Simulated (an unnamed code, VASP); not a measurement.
# Ge (Germanium): VASP beside the unnamed code, part 5 of 5

One calculation is typed for both programs; each brings its own data sets. How far apart do they land? The structure shown is the end of the unnamed-code relaxation below.

VASP 6.6.1 and the unnamed code.

So far. Step 6 (VASP: single point, PBEsol, pair 2): The run ends at a pressure of 0.54 GPa, with forces up to 7.7e-4 eV/Å.

### 9. VASP: single point, PBEsol, pair 3

Level of this step: PBEsol; plane waves and PAW (Ge_d) (VASP).

The same cell, functional, mesh and smearing now go to VASP, with its own data sets.

Input file INCAR:

```
SYSTEM = Ge
PREC = Accurate
ENCUT = 500
EDIFF = 1E-06
NELM = 120
ISMEAR = 0
SIGMA = 0.015
LREAL = .FALSE.
ALGO = Normal
GGA = PS
NBANDS = 20
LORBIT = 11
LWAVE = .FALSE.
LCHARG = .FALSE.
ISIF = 2
ISYM = 2
LASPH = .TRUE.
GGA_COMPAT = .FALSE.
KPAR = 2
```

Input file POSCAR:

```
Ge
1.0
   -0.0018853691      2.8924865430      2.8924865430
    2.8924865430     -0.0018853691      2.8924865430
    2.8924865430      2.8924865430     -0.0018853691
Ge
2
Direct
    0.4999136835      0.4999136835      0.4999136835
    0.7500863165      0.7500863165      0.7500863165
```

Input file KPOINTS:

```
Points of the shifted mesh
1728
Reciprocal
 0.0416666667  0.0416666667  0.0416666667 1
 0.0416666667  0.0416666667  0.1250000000 1
 0.0416666667  0.0416666667  0.2083333333 1
 0.0416666667  0.0416666667  0.2916666667 1
 0.0416666667  0.0416666667  0.3750000000 1
 0.0416666667  0.0416666667  0.4583333333 1
 0.0416666667  0.0416666667  0.5416666667 1
 0.0416666667  0.0416666667  0.6250000000 1
 0.0416666667  0.0416666667  0.7083333333 1
 0.0416666667  0.0416666667  0.7916666667 1
 0.0416666667  0.0416666667  0.8750000000 1
 0.0416666667  0.0416666667  0.9583333333 1
 0.0416666667  0.1250000000  0.0416666667 1
 0.0416666667  0.1250000000  0.1250000000 1
 0.0416666667  0.1250000000  0.2083333333 1
 0.0416666667  0.1250000000  0.2916666667 1
 0.0416666667  0.1250000000  0.3750000000 1
 0.0416666667  0.1250000000  0.4583333333 1
 0.0416666667  0.1250000000  0.5416666667 1
 0.0416666667  0.1250000000  0.6250000000 1
 0.0416666667  0.1250000000  0.7083333333 1
 0.0416666667  0.1250000000  0.7916666667 1
 0.0416666667  0.1250000000  0.8750000000 1
 0.0416666667  0.1250000000  0.9583333333 1
 0.0416666667  0.2083333333  0.0416666667 1
 0.0416666667  0.2083333333  0.1250000000 1
 0.0416666667  0.2083333333  0.2083333333 1
 0.0416666667  0.2083333333  0.2916666667 1
 0.0416666667  0.2083333333  0.3750000000 1
 0.0416666667  0.2083333333  0.4583333333 1
 0.0416666667  0.2083333333  0.5416666667 1
 0.0416666667  0.2083333333  0.6250000000 1
 0.0416666667  0.2083333333  0.7083333333 1
 0.0416666667  0.2083333333  0.7916666667 1
 0.0416666667  0.2083333333  0.8750000000 1
 0.0416666667  0.2083333333  0.9583333333 1
 0.0416666667  0.2916666667  0.0416666667 1
 0.0416666667  0.2916666667  0.1250000000 1
 0.0416666667  0.2916666667  0.2083333333 1
 0.0416666667  0.2916666667  0.2916666667 1
 0.0416666667  0.2916666667  0.3750000000 1
 0.0416666667  0.2916666667  0.4583333333 1
 0.0416666667  0.2916666667  0.5416666667 1
 0.0416666667  0.2916666667  0.6250000000 1
 0.0416666667  0.2916666667  0.7083333333 1
 0.0416666667  0.2916666667  0.7916666667 1
 0.0416666667  0.2916666667  0.8750000000 1
 0.0416666667  0.2916666667  0.9583333333 1
 0.0416666667  0.3750000000  0.0416666667 1
 0.0416666667  0.3750000000  0.1250000000 1
 0.0416666667  0.3750000000  0.2083333333 1
 0.0416666667  0.3750000000  0.2916666667 1
 0.0416666667  0.3750000000  0.3750000000 1
 0.0416666667  0.3750000000  0.4583333333 1
 0.0416666667  0.3750000000  0.5416666667 1
 0.0416666667  0.3750000000  0.6250000000 1
 0.0416666667  0.3750000000  0.7083333333 1
 0.0416666667  0.3750000000  0.7916666667 1
 0.0416666667  0.3750000000  0.8750000000 1
 0.0416666667  0.3750000000  0.9583333333 1
 0.0416666667  0.4583333333  0.0416666667 1
 0.0416666667  0.4583333333  0.1250000000 1
 0.0416666667  0.4583333333  0.2083333333 1
 0.0416666667  0.4583333333  0.2916666667 1
 0.0416666667  0.4583333333  0.3750000000 1
 0.0416666667  0.4583333333  0.4583333333 1
 0.0416666667  0.4583333333  0.5416666667 1
 0.0416666667  0.4583333333  0.6250000000 1
 0.0416666667  0.4583333333  0.7083333333 1
 0.0416666667  0.4583333333  0.7916666667 1
 0.0416666667  0.4583333333  0.8750000000 1
 0.0416666667  0.4583333333  0.9583333333 1
 0.0416666667  0.5416666667  0.0416666667 1
 0.0416666667  0.5416666667  0.1250000000 1
 0.0416666667  0.5416666667  0.2083333333 1
 0.0416666667  0.5416666667  0.2916666667 1
 0.0416666667  0.5416666667  0.3750000000 1
 0.0416666667  0.5416666667  0.4583333333 1
 0.0416666667  0.5416666667  0.5416666667 1
 0.0416666667  0.5416666667  0.6250000000 1
 0.0416666667  0.5416666667  0.7083333333 1
 0.0416666667  0.5416666667  0.7916666667 1
 0.0416666667  0.5416666667  0.8750000000 1
 0.0416666667  0.5416666667  0.9583333333 1
 0.0416666667  0.6250000000  0.0416666667 1
 0.0416666667  0.6250000000  0.1250000000 1
 0.0416666667  0.6250000000  0.2083333333 1
 0.0416666667  0.6250000000  0.2916666667 1
 0.0416666667  0.6250000000  0.3750000000 1
 0.0416666667  0.6250000000  0.4583333333 1
 0.0416666667  0.6250000000  0.5416666667 1
 0.0416666667  0.6250000000  0.6250000000 1
 0.0416666667  0.6250000000  0.7083333333 1
 0.0416666667  0.6250000000  0.7916666667 1
 0.0416666667  0.6250000000  0.8750000000 1
 0.0416666667  0.6250000000  0.9583333333 1
 0.0416666667  0.7083333333  0.0416666667 1
 0.0416666667  0.7083333333  0.1250000000 1
 0.0416666667  0.7083333333  0.2083333333 1
 0.0416666667  0.7083333333  0.2916666667 1
 0.0416666667  0.7083333333  0.3750000000 1
 0.0416666667  0.7083333333  0.4583333333 1
 0.0416666667  0.7083333333  0.5416666667 1
 0.0416666667  0.7083333333  0.6250000000 1
 0.0416666667  0.7083333333  0.7083333333 1
 0.0416666667  0.7083333333  0.7916666667 1
 0.0416666667  0.7083333333  0.8750000000 1
 0.0416666667  0.7083333333  0.9583333333 1
 0.0416666667  0.7916666667  0.0416666667 1
 0.0416666667  0.7916666667  0.1250000000 1
 0.0416666667  0.7916666667  0.2083333333 1
 0.0416666667  0.7916666667  0.2916666667 1
[... 1390 lines left out ...]
 0.8750000000  0.4583333333  0.1250000000 1
 0.8750000000  0.4583333333  0.2083333333 1
 0.8750000000  0.4583333333  0.2916666667 1
 0.8750000000  0.4583333333  0.3750000000 1
 0.8750000000  0.4583333333  0.4583333333 1
 0.8750000000  0.4583333333  0.5416666667 1
 0.8750000000  0.4583333333  0.6250000000 1
 0.8750000000  0.4583333333  0.7083333333 1
 0.8750000000  0.4583333333  0.7916666667 1
 0.8750000000  0.4583333333  0.8750000000 1
 0.8750000000  0.4583333333  0.9583333333 1
 0.8750000000  0.5416666667  0.0416666667 1
 0.8750000000  0.5416666667  0.1250000000 1
 0.8750000000  0.5416666667  0.2083333333 1
 0.8750000000  0.5416666667  0.2916666667 1
 0.8750000000  0.5416666667  0.3750000000 1
 0.8750000000  0.5416666667  0.4583333333 1
 0.8750000000  0.5416666667  0.5416666667 1
 0.8750000000  0.5416666667  0.6250000000 1
 0.8750000000  0.5416666667  0.7083333333 1
 0.8750000000  0.5416666667  0.7916666667 1
 0.8750000000  0.5416666667  0.8750000000 1
 0.8750000000  0.5416666667  0.9583333333 1
 0.8750000000  0.6250000000  0.0416666667 1
 0.8750000000  0.6250000000  0.1250000000 1
 0.8750000000  0.6250000000  0.2083333333 1
 0.8750000000  0.6250000000  0.2916666667 1
 0.8750000000  0.6250000000  0.3750000000 1
 0.8750000000  0.6250000000  0.4583333333 1
 0.8750000000  0.6250000000  0.5416666667 1
 0.8750000000  0.6250000000  0.6250000000 1
 0.8750000000  0.6250000000  0.7083333333 1
 0.8750000000  0.6250000000  0.7916666667 1
 0.8750000000  0.6250000000  0.8750000000 1
 0.8750000000  0.6250000000  0.9583333333 1
 0.8750000000  0.7083333333  0.0416666667 1
 0.8750000000  0.7083333333  0.1250000000 1
 0.8750000000  0.7083333333  0.2083333333 1
 0.8750000000  0.7083333333  0.2916666667 1
 0.8750000000  0.7083333333  0.3750000000 1
 0.8750000000  0.7083333333  0.4583333333 1
 0.8750000000  0.7083333333  0.5416666667 1
 0.8750000000  0.7083333333  0.6250000000 1
 0.8750000000  0.7083333333  0.7083333333 1
 0.8750000000  0.7083333333  0.7916666667 1
 0.8750000000  0.7083333333  0.8750000000 1
 0.8750000000  0.7083333333  0.9583333333 1
 0.8750000000  0.7916666667  0.0416666667 1
 0.8750000000  0.7916666667  0.1250000000 1
 0.8750000000  0.7916666667  0.2083333333 1
 0.8750000000  0.7916666667  0.2916666667 1
 0.8750000000  0.7916666667  0.3750000000 1
 0.8750000000  0.7916666667  0.4583333333 1
 0.8750000000  0.7916666667  0.5416666667 1
 0.8750000000  0.7916666667  0.6250000000 1
 0.8750000000  0.7916666667  0.7083333333 1
 0.8750000000  0.7916666667  0.7916666667 1
 0.8750000000  0.7916666667  0.8750000000 1
 0.8750000000  0.7916666667  0.9583333333 1
 0.8750000000  0.8750000000  0.0416666667 1
 0.8750000000  0.8750000000  0.1250000000 1
 0.8750000000  0.8750000000  0.2083333333 1
 0.8750000000  0.8750000000  0.2916666667 1
 0.8750000000  0.8750000000  0.3750000000 1
 0.8750000000  0.8750000000  0.4583333333 1
 0.8750000000  0.8750000000  0.5416666667 1
 0.8750000000  0.8750000000  0.6250000000 1
 0.8750000000  0.8750000000  0.7083333333 1
 0.8750000000  0.8750000000  0.7916666667 1
 0.8750000000  0.8750000000  0.8750000000 1
 0.8750000000  0.8750000000  0.9583333333 1
 0.8750000000  0.9583333333  0.0416666667 1
 0.8750000000  0.9583333333  0.1250000000 1
 0.8750000000  0.9583333333  0.2083333333 1
 0.8750000000  0.9583333333  0.2916666667 1
 0.8750000000  0.9583333333  0.3750000000 1
 0.8750000000  0.9583333333  0.4583333333 1
 0.8750000000  0.9583333333  0.5416666667 1
 0.8750000000  0.9583333333  0.6250000000 1
 0.8750000000  0.9583333333  0.7083333333 1
 0.8750000000  0.9583333333  0.7916666667 1
 0.8750000000  0.9583333333  0.8750000000 1
 0.8750000000  0.9583333333  0.9583333333 1
 0.9583333333  0.0416666667  0.0416666667 1
 0.9583333333  0.0416666667  0.1250000000 1
 0.9583333333  0.0416666667  0.2083333333 1
 0.9583333333  0.0416666667  0.2916666667 1
 0.9583333333  0.0416666667  0.3750000000 1
 0.9583333333  0.0416666667  0.4583333333 1
 0.9583333333  0.0416666667  0.5416666667 1
 0.9583333333  0.0416666667  0.6250000000 1
 0.9583333333  0.0416666667  0.7083333333 1
 0.9583333333  0.0416666667  0.7916666667 1
 0.9583333333  0.0416666667  0.8750000000 1
 0.9583333333  0.0416666667  0.9583333333 1
 0.9583333333  0.1250000000  0.0416666667 1
 0.9583333333  0.1250000000  0.1250000000 1
 0.9583333333  0.1250000000  0.2083333333 1
 0.9583333333  0.1250000000  0.2916666667 1
 0.9583333333  0.1250000000  0.3750000000 1
 0.9583333333  0.1250000000  0.4583333333 1
 0.9583333333  0.1250000000  0.5416666667 1
 0.9583333333  0.1250000000  0.6250000000 1
 0.9583333333  0.1250000000  0.7083333333 1
 0.9583333333  0.1250000000  0.7916666667 1
 0.9583333333  0.1250000000  0.8750000000 1
 0.9583333333  0.1250000000  0.9583333333 1
 0.9583333333  0.2083333333  0.0416666667 1
 0.9583333333  0.2083333333  0.1250000000 1
 0.9583333333  0.2083333333  0.2083333333 1
 0.9583333333  0.2083333333  0.2916666667 1
 0.9583333333  0.2083333333  0.3750000000 1
 0.9583333333  0.2083333333  0.4583333333 1
 0.9583333333  0.2083333333  0.5416666667 1
 0.9583333333  0.2083333333  0.6250000000 1
 0.9583333333  0.2083333333  0.7083333333 1
 0.9583333333  0.2083333333  0.7916666667 1
 0.9583333333  0.2083333333  0.8750000000 1
 0.9583333333  0.2083333333  0.9583333333 1
 0.9583333333  0.2916666667  0.0416666667 1
 0.9583333333  0.2916666667  0.1250000000 1
 0.9583333333  0.2916666667  0.2083333333 1
 0.9583333333  0.2916666667  0.2916666667 1
 0.9583333333  0.2916666667  0.3750000000 1
 0.9583333333  0.2916666667  0.4583333333 1
 0.9583333333  0.2916666667  0.5416666667 1
 0.9583333333  0.2916666667  0.6250000000 1
 0.9583333333  0.2916666667  0.7083333333 1
 0.9583333333  0.2916666667  0.7916666667 1
 0.9583333333  0.2916666667  0.8750000000 1
 0.9583333333  0.2916666667  0.9583333333 1
 0.9583333333  0.3750000000  0.0416666667 1
 0.9583333333  0.3750000000  0.1250000000 1
 0.9583333333  0.3750000000  0.2083333333 1
 0.9583333333  0.3750000000  0.2916666667 1
 0.9583333333  0.3750000000  0.3750000000 1
 0.9583333333  0.3750000000  0.4583333333 1
 0.9583333333  0.3750000000  0.5416666667 1
 0.9583333333  0.3750000000  0.6250000000 1
 0.9583333333  0.3750000000  0.7083333333 1
 0.9583333333  0.3750000000  0.7916666667 1
 0.9583333333  0.3750000000  0.8750000000 1
 0.9583333333  0.3750000000  0.9583333333 1
 0.9583333333  0.4583333333  0.0416666667 1
 0.9583333333  0.4583333333  0.1250000000 1
 0.9583333333  0.4583333333  0.2083333333 1
 0.9583333333  0.4583333333  0.2916666667 1
 0.9583333333  0.4583333333  0.3750000000 1
 0.9583333333  0.4583333333  0.4583333333 1
 0.9583333333  0.4583333333  0.5416666667 1
 0.9583333333  0.4583333333  0.6250000000 1
 0.9583333333  0.4583333333  0.7083333333 1
 0.9583333333  0.4583333333  0.7916666667 1
 0.9583333333  0.4583333333  0.8750000000 1
 0.9583333333  0.4583333333  0.9583333333 1
 0.9583333333  0.5416666667  0.0416666667 1
 0.9583333333  0.5416666667  0.1250000000 1
 0.9583333333  0.5416666667  0.2083333333 1
 0.9583333333  0.5416666667  0.2916666667 1
 0.9583333333  0.5416666667  0.3750000000 1
 0.9583333333  0.5416666667  0.4583333333 1
 0.9583333333  0.5416666667  0.5416666667 1
 0.9583333333  0.5416666667  0.6250000000 1
 0.9583333333  0.5416666667  0.7083333333 1
 0.9583333333  0.5416666667  0.7916666667 1
 0.9583333333  0.5416666667  0.8750000000 1
 0.9583333333  0.5416666667  0.9583333333 1
 0.9583333333  0.6250000000  0.0416666667 1
 0.9583333333  0.6250000000  0.1250000000 1
 0.9583333333  0.6250000000  0.2083333333 1
 0.9583333333  0.6250000000  0.2916666667 1
 0.9583333333  0.6250000000  0.3750000000 1
 0.9583333333  0.6250000000  0.4583333333 1
 0.9583333333  0.6250000000  0.5416666667 1
 0.9583333333  0.6250000000  0.6250000000 1
 0.9583333333  0.6250000000  0.7083333333 1
 0.9583333333  0.6250000000  0.7916666667 1
 0.9583333333  0.6250000000  0.8750000000 1
 0.9583333333  0.6250000000  0.9583333333 1
 0.9583333333  0.7083333333  0.0416666667 1
 0.9583333333  0.7083333333  0.1250000000 1
 0.9583333333  0.7083333333  0.2083333333 1
 0.9583333333  0.7083333333  0.2916666667 1
 0.9583333333  0.7083333333  0.3750000000 1
 0.9583333333  0.7083333333  0.4583333333 1
 0.9583333333  0.7083333333  0.5416666667 1
 0.9583333333  0.7083333333  0.6250000000 1
 0.9583333333  0.7083333333  0.7083333333 1
 0.9583333333  0.7083333333  0.7916666667 1
 0.9583333333  0.7083333333  0.8750000000 1
 0.9583333333  0.7083333333  0.9583333333 1
 0.9583333333  0.7916666667  0.0416666667 1
 0.9583333333  0.7916666667  0.1250000000 1
 0.9583333333  0.7916666667  0.2083333333 1
 0.9583333333  0.7916666667  0.2916666667 1
 0.9583333333  0.7916666667  0.3750000000 1
 0.9583333333  0.7916666667  0.4583333333 1
 0.9583333333  0.7916666667  0.5416666667 1
 0.9583333333  0.7916666667  0.6250000000 1
 0.9583333333  0.7916666667  0.7083333333 1
 0.9583333333  0.7916666667  0.7916666667 1
 0.9583333333  0.7916666667  0.8750000000 1
 0.9583333333  0.7916666667  0.9583333333 1
 0.9583333333  0.8750000000  0.0416666667 1
 0.9583333333  0.8750000000  0.1250000000 1
 0.9583333333  0.8750000000  0.2083333333 1
 0.9583333333  0.8750000000  0.2916666667 1
 0.9583333333  0.8750000000  0.3750000000 1
 0.9583333333  0.8750000000  0.4583333333 1
 0.9583333333  0.8750000000  0.5416666667 1
 0.9583333333  0.8750000000  0.6250000000 1
 0.9583333333  0.8750000000  0.7083333333 1
 0.9583333333  0.8750000000  0.7916666667 1
 0.9583333333  0.8750000000  0.8750000000 1
 0.9583333333  0.8750000000  0.9583333333 1
 0.9583333333  0.9583333333  0.0416666667 1
 0.9583333333  0.9583333333  0.1250000000 1
 0.9583333333  0.9583333333  0.2083333333 1
 0.9583333333  0.9583333333  0.2916666667 1
 0.9583333333  0.9583333333  0.3750000000 1
 0.9583333333  0.9583333333  0.4583333333 1
 0.9583333333  0.9583333333  0.5416666667 1
 0.9583333333  0.9583333333  0.6250000000 1
 0.9583333333  0.9583333333  0.7083333333 1
 0.9583333333  0.9583333333  0.7916666667 1
 0.9583333333  0.9583333333  0.8750000000 1
 0.9583333333  0.9583333333  0.9583333333 1
```

The projector-augmented-wave data sets are Ge_d (PBE family, release 64).

On the command line:

```sh
> mpirun -np 2 vasp_std
```

Numbers of over 12 decimals in the logs are rounded to 6 here.

Output:

```text
[... set-up lines as in an earlier step ...]
 entering main loop
       N       E                     dE             d eps       ncg     rms          rms(c)
DAV:   1     0.183193511086E+03    0.18319E+03   -0.14699E+04 74440   0.365E+03
DAV:   2     0.161665873873E+02   -0.16703E+03   -0.16274E+03 69252   0.585E+02
DAV:   3    -0.911740474427E+01   -0.25284E+02   -0.25111E+02 78164   0.145E+02
DAV:   4    -0.995333195688E+01   -0.83593E+00   -0.83531E+00 78000   0.310E+01
[...]
DAV:  10    -0.984332176952E+01   -0.18901E-04   -0.24796E-05 91100   0.417E-02    0.530E-03
DAV:  11    -0.984332294099E+01   -0.11715E-05   -0.51919E-06 92648   0.367E-02    0.149E-03
DAV:  12    -0.984332252808E+01    0.41292E-06   -0.87751E-07 45244   0.195E-02
   1 F= -.98433225E+01 E0= -.98433125E+01  d E =-.201252E-04
```

Parts of OUTCAR (step 9):

```text
  Total       -1.0693959     -1.0693959     -1.0693959      0.0000104      0.0000104      0.0000104
  in kB      -35.3655686    -35.3655686    -35.3655686      0.0003439      0.0003439      0.0003439
  external PRESSURE =     -35.3655686 kB  Pullay stress =       0.0000000 kB

 POSITION                                       TOTAL-FORCE (eV/Angst)
 -----------------------------------------------------------------------------------
      2.89104      2.89104      2.89104         0.000067      0.000067      0.000067
      4.33781      4.33781      4.33781        -0.000067     -0.000067     -0.000067
 -----------------------------------------------------------------------------------
    total drift:                                0.000000      0.000000      0.000000

  FREE ENERGIE OF THE ION-ELECTRON SYSTEM (eV)
  ---------------------------------------------------
  free  energy   TOTEN  =        -9.8433225281 eV

  energy  without entropy=       -9.8433024029  energy(sigma->0) =       -9.84331247

[... 1 part as in an earlier step ...]

[... 2 further parts left out ...]
[key lines of the parts left out:]
E-fermi :   4.1801
```

The run ends at a pressure of -3.54 GPa, with forces up to 1.2e-4 eV/Å.

### 10. Side by side

The two programs side by side:

| quantity | unnamed code | VASP | difference |
| --- | --- | --- | --- |
| pressure (GPa) | -3.41 | -3.54 | +0.13 |

### 11. Summary of results

```json
{"difference in gap on the k mesh (single point, PBEsol, pair 1)": "-0.0059 eV", "difference in gap on the k mesh (single point, PBEsol, pair 2)": "-0.0052 eV", "difference in pressure (single point, PBEsol, pair 3)": "0.13 GPa"}
```

**Reading.** The difference in pressure is 0.13 GPa (single point, PBEsol, pair 3), within the 1 GPa picked in this series as the mark of a large difference. 1 further pair of this series is not shown here. How closely two codes agree says nothing of how well the functional describes the real material.

[Lines on the potential files, build, host, timing and source positions are cut from VASP's logs without a mark.]

[Logs are printed without paths, hosts, clocks, repeated set-up lines and the standing remarks that a program may print on its own settings, such as how far it seeks lower states.]

[Hosts, paths, dates, database ids (printed as entryN), source tags and the programs' standing remarks are cut or masked in the printed files.]

[VASP runs that did not converge can be left out without a line of their own.]
